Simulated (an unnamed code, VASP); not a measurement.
## ZrS2: VASP beside the unnamed code

Aim: how closely do two programs agree when they are given the same cell, functional and k mesh? The cell is taken from a series of runs on this material, whose earlier steps may have relaxed, scaled, displaced or heated it; both programs get it as it stands.

Calculated with the unnamed code; plane waves, with VASP 6.6.1 beside it; LDA.

## (1) Set-up

The structure is trigonal, space group P-3m1 (No. 164). The conventional cell has a = 3.596 Å, b = 3.596 Å, c = 5.653 Å, α = 90.00°, β = 90.00°, γ = 120.00°. Zr has 6 S at 2.53 Å nearest. S has 3 Zr at 2.53 Å nearest. Farther neighbours and most contacts between anions are not listed.

Coordinates:

```cif
data_structure
_symmetry_space_group_name_H-M 'P 1'
_symmetry_Int_Tables_number 1
_cell_length_a 3.5956
_cell_length_b 3.5956
_cell_length_c 5.6525
_cell_angle_alpha 90.000
_cell_angle_beta 90.000
_cell_angle_gamma 120.000
_cell_volume 63.29
loop_
_atom_site_label
_atom_site_type_symbol
_atom_site_fract_x
_atom_site_fract_y
_atom_site_fract_z
_atom_site_occupancy
Zr1 Zr 0.00000 0.00000 0.00000 1
S2 S 0.66667 0.33333 0.74323 1
S3 S 0.33333 0.66667 0.25677 1
```

## (2) VASP: zone-centre phonons, LDA

Second derivatives magnify differences that forces hide, and they need a tight electronic threshold.

Lines of VASP's logs that name or quote its potential files are left out.

Contents of INCAR:

```
SYSTEM = ZrS2
PREC = Accurate
ENCUT = 500
EDIFF = 1E-08
NELM = 120
ISMEAR = 0
SIGMA = 0.01
LREAL = .FALSE.
ALGO = Normal
GGA = CA
NBANDS = 18
LASPH = .TRUE.
LORBIT = 11
LWAVE = .FALSE.
LCHARG = .FALSE.
ISIF = 2
IBRION = 8
LEPSILON = .TRUE.
GGA_COMPAT = .FALSE.
EFERMI = MIDGAP
KPAR = 2
```

Contents of POSCAR:

```
ZrS2
1.0
    3.5956445973     -0.0000000028      0.0000000000
   -1.7978222962      3.1139195657      0.0000000000
    0.0000000000      0.0000000000      5.6525227379
Zr S
1 2
Direct
    0.0000000000      0.0000000000      0.0000000000
    0.6666666667      0.3333333333      0.7432274146
    0.3333333333      0.6666666667      0.2567725854
```

Contents of KPOINTS:

```
Automatic mesh
0
Gamma
10 10 6
0 0 0
```

Potentials, in the order of the species: Zr_sv and S (LDA family, release 64).

Launch:

```
mpirun -np 2 vasp_std
```

Numbers of over 12 decimals in the logs are rounded to 6 here.

Output:

```text
[banner, memory and clock lines left out]
running    2 mpi-ranks, on    1 nodes
 distrk:  each k-point on    1 cores,    2 groups
 distr:  one band on    1 cores,    1 groups

 POSCAR found type information on POSCAR ZrS
 POSCAR found :  2 types and       3 ions
 LDA part: xc-table for (Slater(with rela. corr.)+CA(PZ))
 , standard interpolation
 POSCAR, INCAR and KPOINTS ok, starting setup
 FFT: planning ... GRIDC
 FFT: planning ... GRID_SOFT
 FFT: planning ... GRID
 WAVECAR not read
 entering main loop
       N       E                     dE             d eps       ncg     rms          rms(c)
DAV:   1     0.161399530519E+03    0.16140E+03   -0.11993E+04  2592   0.121E+03
DAV:   2    -0.160854753365E+02   -0.17749E+03   -0.17425E+03  3336   0.289E+02
DAV:   3    -0.251279595455E+02   -0.90425E+01   -0.90072E+01  4324   0.595E+01
DAV:   4    -0.253286712692E+02   -0.20071E+00   -0.20053E+00  3594   0.787E+00
DAV:   5    -0.253336831865E+02   -0.50119E-02   -0.50108E-02  4024   0.106E+00    0.177E+01
DAV:   6    -0.234941616533E+02    0.18395E+01   -0.61976E+00  2966   0.141E+01    0.846E+00
DAV:   7    -0.234056428573E+02    0.88519E-01   -0.58794E-01  3766   0.426E+00    0.389E+00
DAV:   8    -0.233994806657E+02    0.61622E-02   -0.79409E-02  3352   0.166E+00    0.704E-01
DAV:   9    -0.233978867227E+02    0.15939E-02   -0.95861E-03  3040   0.673E-01    0.446E-01
DAV:  10    -0.233979716824E+02   -0.84960E-04   -0.19097E-03  3456   0.325E-01    0.310E-01
DAV:  11    -0.233979038647E+02    0.67818E-04   -0.15337E-04  3248   0.990E-02    0.589E-02
DAV:  12    -0.233979055453E+02   -0.16806E-05   -0.29963E-05  3180   0.340E-02    0.265E-02
DAV:  13    -0.233979039780E+02    0.15673E-05   -0.66154E-06  2932   0.145E-02    0.759E-03
DAV:  14    -0.233979039834E+02   -0.54092E-08   -0.30674E-07  3856   0.311E-03    0.238E-03
DAV:  15    -0.233979039779E+02    0.55234E-08   -0.32456E-08  2910   0.110E-03
   1 F= -.23397904E+02 E0= -.23397904E+02  d E =0.000000E+00
 Linear response reoptimize wavefunctions to high precision
DAV:   1    -0.233979039789E+02   -0.96657E-09   -0.83180E-09  3220   0.547E-04
DAV:   2    -0.233979039789E+02    0.11369E-11   -0.95414E-11  1662   0.715E-05
 Linear response G [H, r] |phi>, progress :
  Direction:   1
       N       E                     dE             d eps       ncg     rms
RMM:   1    -0.943636301678E+02   -0.94364E+02    0.68183E+02  5569   0.164E+02
RMM:   2    -0.902759249103E+02    0.40877E+01   -0.34867E+01  4975   0.317E+01
RMM:   3    -0.920283762541E+02   -0.17525E+01   -0.10931E+01  6214   0.111E+01
RMM:   4    -0.923747229826E+02   -0.34635E+00   -0.31598E+00  6524   0.532E+00
RMM:   5    -0.924450577359E+02   -0.70335E-01   -0.60535E-01  6548   0.213E+00
RMM:   6    -0.924591212423E+02   -0.14064E-01   -0.11629E-01  6610   0.892E-01
RMM:   7    -0.924615717015E+02   -0.24505E-02   -0.69902E-03  6633   0.367E-01
RMM:   8    -0.924620885025E+02   -0.51680E-03   -0.58174E-03  6726   0.160E-01
RMM:   9    -0.924621706467E+02   -0.82144E-04   -0.21244E-03  6782   0.727E-02
RMM:  10    -0.924621619449E+02    0.87018E-05    0.38763E-03  6793   0.354E-02
RMM:  11    -0.924621871362E+02   -0.25191E-04    0.10147E-03  6756   0.181E-02
RMM:  12    -0.924621798547E+02    0.72815E-05    0.36995E-05  6640   0.960E-03
RMM:  13    -0.924621858658E+02   -0.60111E-05    0.97399E-04  6579   0.586E-03
RMM:  14    -0.924621830935E+02    0.27723E-05    0.39992E-04  6439   0.396E-03
RMM:  15    -0.924621851448E+02   -0.20512E-05    0.14345E-04  6294   0.305E-03
RMM:  16    -0.924621839911E+02    0.11537E-05    0.52271E-05  6089   0.258E-03
RMM:  17    -0.924621844520E+02   -0.46097E-06    0.86817E-05  5891   0.236E-03
RMM:  18    -0.924621843044E+02    0.14766E-06    0.10285E-04  5560   0.225E-03
RMM:  19    -0.924621843909E+02   -0.86548E-07    0.20983E-05  5312   0.219E-03
RMM:  20    -0.924621843048E+02    0.86162E-07    0.59975E-05  5152   0.217E-03
 Linear response G [H, r] |phi>, progress :
  Direction:   2
       N       E                     dE             d eps       ncg     rms
RMM:   1    -0.901992445756E+02   -0.90199E+02    0.73413E+02  5618   0.166E+02
RMM:   2    -0.910781836807E+02   -0.87894E+00   -0.38027E+01  5058   0.330E+01
RMM:   3    -0.929709581727E+02   -0.18928E+01   -0.11906E+01  6278   0.118E+01
RMM:   4    -0.933647942228E+02   -0.39384E+00   -0.32977E+00  6631   0.552E+00
RMM:   5    -0.934417205571E+02   -0.76926E-01   -0.67677E-01  6629   0.227E+00
RMM:   6    -0.934569085133E+02   -0.15188E-01   -0.14620E-01  6719   0.992E-01
RMM:   7    -0.934601123404E+02   -0.32038E-02   -0.31365E-02  6740   0.411E-01
RMM:   8    -0.934606593242E+02   -0.54698E-03    0.76063E-03  6841   0.182E-01
RMM:   9    -0.934607890911E+02   -0.12977E-03   -0.18105E-03  6926   0.813E-02
RMM:  10    -0.934608224168E+02   -0.33326E-04    0.46046E-03  6957   0.393E-02
RMM:  11    -0.934608288003E+02   -0.63835E-05   -0.13350E-03  6983   0.197E-02
[...]
RMM:  16    -0.119952261520E+01   -0.12248E-05   -0.26655E-06  6280   0.711E-04    0.961E-05
RMM:  17    -0.119952295850E+01   -0.34331E-06   -0.19313E-05  6034   0.488E-04    0.411E-05
RMM:  18    -0.119952287602E+01    0.82488E-07   -0.65168E-06  5093   0.353E-04    0.143E-05
RMM:  19    -0.119952324630E+01   -0.37028E-06   -0.56934E-06  4193   0.292E-04    0.690E-06
[...]
RMM:   2    -0.739169667513E+00    0.51593E-01   -0.18002E-01  4132   0.260E+00    0.234E-01
RMM:   3    -0.741786071678E+00   -0.26164E-02   -0.43679E-02  5107   0.788E-01    0.114E-01
RMM:   4    -0.744901823979E+00   -0.31158E-02   -0.12190E-02  6033   0.288E-01    0.959E-02
RMM:   5    -0.745176726749E+00   -0.27490E-03   -0.22538E-04  6151   0.662E-02    0.506E-02
RMM:   6    -0.745235817691E+00   -0.59091E-04   -0.53246E-05  5872   0.356E-02    0.628E-03
RMM:   7    -0.745219068487E+00    0.16749E-04   -0.15048E-05  6418   0.157E-02    0.310E-03
RMM:   8    -0.745201559084E+00    0.17509E-04   -0.78845E-06  6716   0.955E-03    0.129E-03
RMM:   9    -0.745210939980E+00   -0.93809E-05   -0.57970E-06  6310   0.513E-03    0.206E-04
RMM:  10    -0.745207586507E+00    0.33535E-05    0.20173E-05  6739   0.311E-03    0.208E-04
RMM:  11    -0.745206645323E+00    0.94118E-06    0.49644E-06  6618   0.219E-03    0.685E-05
RMM:  12    -0.745206461877E+00    0.18345E-06    0.81283E-06  6834   0.158E-03    0.763E-05
RMM:  13    -0.745206040196E+00    0.42168E-06    0.56791E-06  6806   0.121E-03    0.551E-05
RMM:  14    -0.745205855362E+00    0.18483E-06    0.55804E-06  6918   0.954E-04    0.469E-05
[...]
RMM:  19    -0.745205134060E+00    0.15792E-06    0.10028E-06  6483   0.416E-04    0.145E-05
RMM:  20    -0.745205032808E+00    0.10125E-06    0.70107E-07  6538   0.363E-04    0.933E-06
RMM:  21    -0.745204880758E+00    0.15205E-06    0.36833E-07  6327   0.324E-04    0.942E-07
RMM:  22    -0.745204881547E+00   -0.78902E-09    0.26103E-07  6587   0.285E-04    0.595E-06
RMM:  23    -0.745204845162E+00    0.36384E-07    0.64086E-08  6485   0.256E-04    0.774E-06
RMM:  24    -0.745204859897E+00   -0.14735E-07    0.35581E-08  6227   0.232E-04    0.139E-05
RMM:  25    -0.745204840369E+00    0.19528E-07   -0.48217E-08  6302   0.211E-04    0.160E-05
RMM:  26    -0.745204838285E+00    0.20838E-08   -0.54461E-08  5854   0.194E-04    0.192E-05
 first order change of Fermi-energy  -0.11436E-04
 force on displaced ion       1 direction 3 :   0.000  -0.000 -14.804
 Born effective charge ion    1 direction 3 :   0.000  -0.000   2.238
 Linear response progress:
  Degree of freedom:   3/  4
       N       E                     dE             d eps       ncg     rms          rms(c)
RMM:   1    -0.115721461655E+00   -0.11572E+00   -0.12808E-01 28343   0.177E+00
RMM:   2    -0.102586578727E+00    0.13135E-01   -0.10544E-02 21729   0.528E-01    0.136E-01
RMM:   3    -0.103091234012E+00   -0.50466E-03   -0.11418E-03 22974   0.176E-01    0.672E-02
RMM:   4    -0.103642399148E+00   -0.55117E-03   -0.46151E-04 23095   0.933E-02    0.184E-02
RMM:   5    -0.103654665569E+00   -0.12266E-04   -0.12338E-04 26495   0.366E-02    0.124E-02
RMM:   6    -0.103660308240E+00   -0.56427E-05   -0.22657E-05 26941   0.147E-02    0.409E-03
RMM:   7    -0.103669286066E+00   -0.89778E-05   -0.19568E-05 27142   0.643E-03    0.217E-03
RMM:   8    -0.103677035669E+00   -0.77496E-05   -0.76628E-06 27821   0.333E-03    0.525E-04
RMM:   9    -0.103673829103E+00    0.32066E-05   -0.24394E-06 28504   0.153E-03    0.302E-04
RMM:  10    -0.103675158877E+00   -0.13298E-05   -0.66824E-06 28411   0.817E-04    0.105E-04
RMM:  11    -0.103675401368E+00   -0.24249E-06   -0.22905E-07 29596   0.420E-04    0.530E-05
RMM:  12    -0.103675487925E+00   -0.86557E-07   -0.15301E-06 28402   0.224E-04    0.139E-05
RMM:  13    -0.103675490900E+00   -0.29745E-08   -0.37987E-07 29456   0.134E-04    0.967E-06
RMM:  14    -0.103675551464E+00   -0.60564E-07   -0.46785E-07 28070   0.918E-05    0.442E-06
RMM:  15    -0.103675548942E+00    0.25223E-08   -0.13224E-07 28964   0.693E-05    0.271E-06
RMM:  16    -0.103675554018E+00   -0.50763E-08   -0.15240E-07 28123   0.578E-05    0.152E-06
RMM:  17    -0.103675557205E+00   -0.31865E-08   -0.67050E-08 27976   0.515E-05    0.506E-07
 first order change of Fermi-energy  -0.16949E-04
 force on displaced ion       2 direction 1 :  -4.806  -0.001  -0.000
 Born effective charge ion    2 direction 1 :  -3.606  -0.000   0.000
 Linear response progress:
  Degree of freedom:   4/  4
       N       E                     dE             d eps       ncg     rms          rms(c)
RMM:   1    -0.136625471560E+00   -0.13663E+00   -0.12213E-01  6566   0.176E+00
RMM:   2    -0.122163275951E+00    0.14462E-01   -0.10649E-02  4988   0.521E-01    0.242E-01
RMM:   3    -0.122487914778E+00   -0.32464E-03   -0.11901E-03  5128   0.175E-01    0.142E-01
RMM:   4    -0.122744185266E+00   -0.25627E-03   -0.27680E-04  5536   0.702E-02    0.616E-02
RMM:   5    -0.122899253464E+00   -0.15507E-03   -0.66758E-05  5786   0.357E-02    0.133E-02
RMM:   6    -0.122873055923E+00    0.26198E-04   -0.17165E-05  6041   0.157E-02    0.620E-03
RMM:   7    -0.122863548051E+00    0.95079E-05   -0.76891E-06  6060   0.784E-03    0.247E-03
RMM:   8    -0.122866994408E+00   -0.34464E-05   -0.15934E-05  6292   0.358E-03    0.903E-04
RMM:   9    -0.122868105233E+00   -0.11108E-05   -0.46746E-06  6368   0.165E-03    0.376E-04
RMM:  10    -0.122869359566E+00   -0.12543E-05   -0.44196E-06  6286   0.919E-04    0.228E-04
RMM:  11    -0.122868793178E+00    0.56639E-06    0.64191E-07  6442   0.469E-04    0.740E-05
RMM:  12    -0.122868880062E+00   -0.86884E-07   -0.19692E-06  6410   0.250E-04    0.498E-05
RMM:  13    -0.122868910429E+00   -0.30366E-07    0.31549E-07  6665   0.144E-04    0.193E-05
RMM:  14    -0.122868905711E+00    0.47171E-08   -0.22164E-07  6253   0.876E-05    0.924E-06
[...]
RMM:  18    -0.122868947199E+00    0.15207E-08    0.21776E-07  5787   0.494E-05    0.345E-07
RMM:  19    -0.122868948368E+00   -0.11689E-08    0.24097E-07  5487   0.482E-05    0.345E-07
RMM:  20    -0.122868948596E+00   -0.22870E-09    0.21007E-07  4898   0.477E-05    0.424E-07
RMM:  21    -0.122868948713E+00   -0.11679E-09    0.25789E-07  4788   0.475E-05    0.353E-07
RMM:  22    -0.122868948791E+00   -0.77914E-10    0.23841E-07  4889   0.474E-05    0.299E-07
RMM:  23    -0.122868948605E+00    0.18613E-09    0.27673E-07  4705   0.474E-05    0.171E-07
RMM:  24    -0.122868948412E+00    0.19255E-09    0.19658E-07  4847   0.473E-05    0.186E-07
RMM:  25    -0.122868948349E+00    0.63820E-10    0.28171E-07  4653   0.473E-05    0.389E-08
 first order change of Fermi-energy  -0.17220E+00
 force on displaced ion       2 direction 3 :   0.000  -0.000  -9.795
 Born effective charge ion    2 direction 3 :   0.000   0.000  -1.119
 Born effective charges drift removed
 Linear response finished
```

Hardware: 2 MPI ranks of Intel Xeon Platinum 8488C (Sapphire Rapids), shared host.

(Part 1 of 3 ends here.)

[Lines on the potential files, build, host, timing and source positions are cut from VASP's logs without a mark.]

[Logs are printed without paths, hosts, clocks, repeated set-up lines and the standing remarks that a program may print on its own settings, such as how far it seeks lower states.]

[Hosts, paths, dates, database ids (printed as entryN), source tags and the programs' standing remarks are cut or masked in the printed files.]

[VASP runs that did not converge can be left out without a line of their own.]
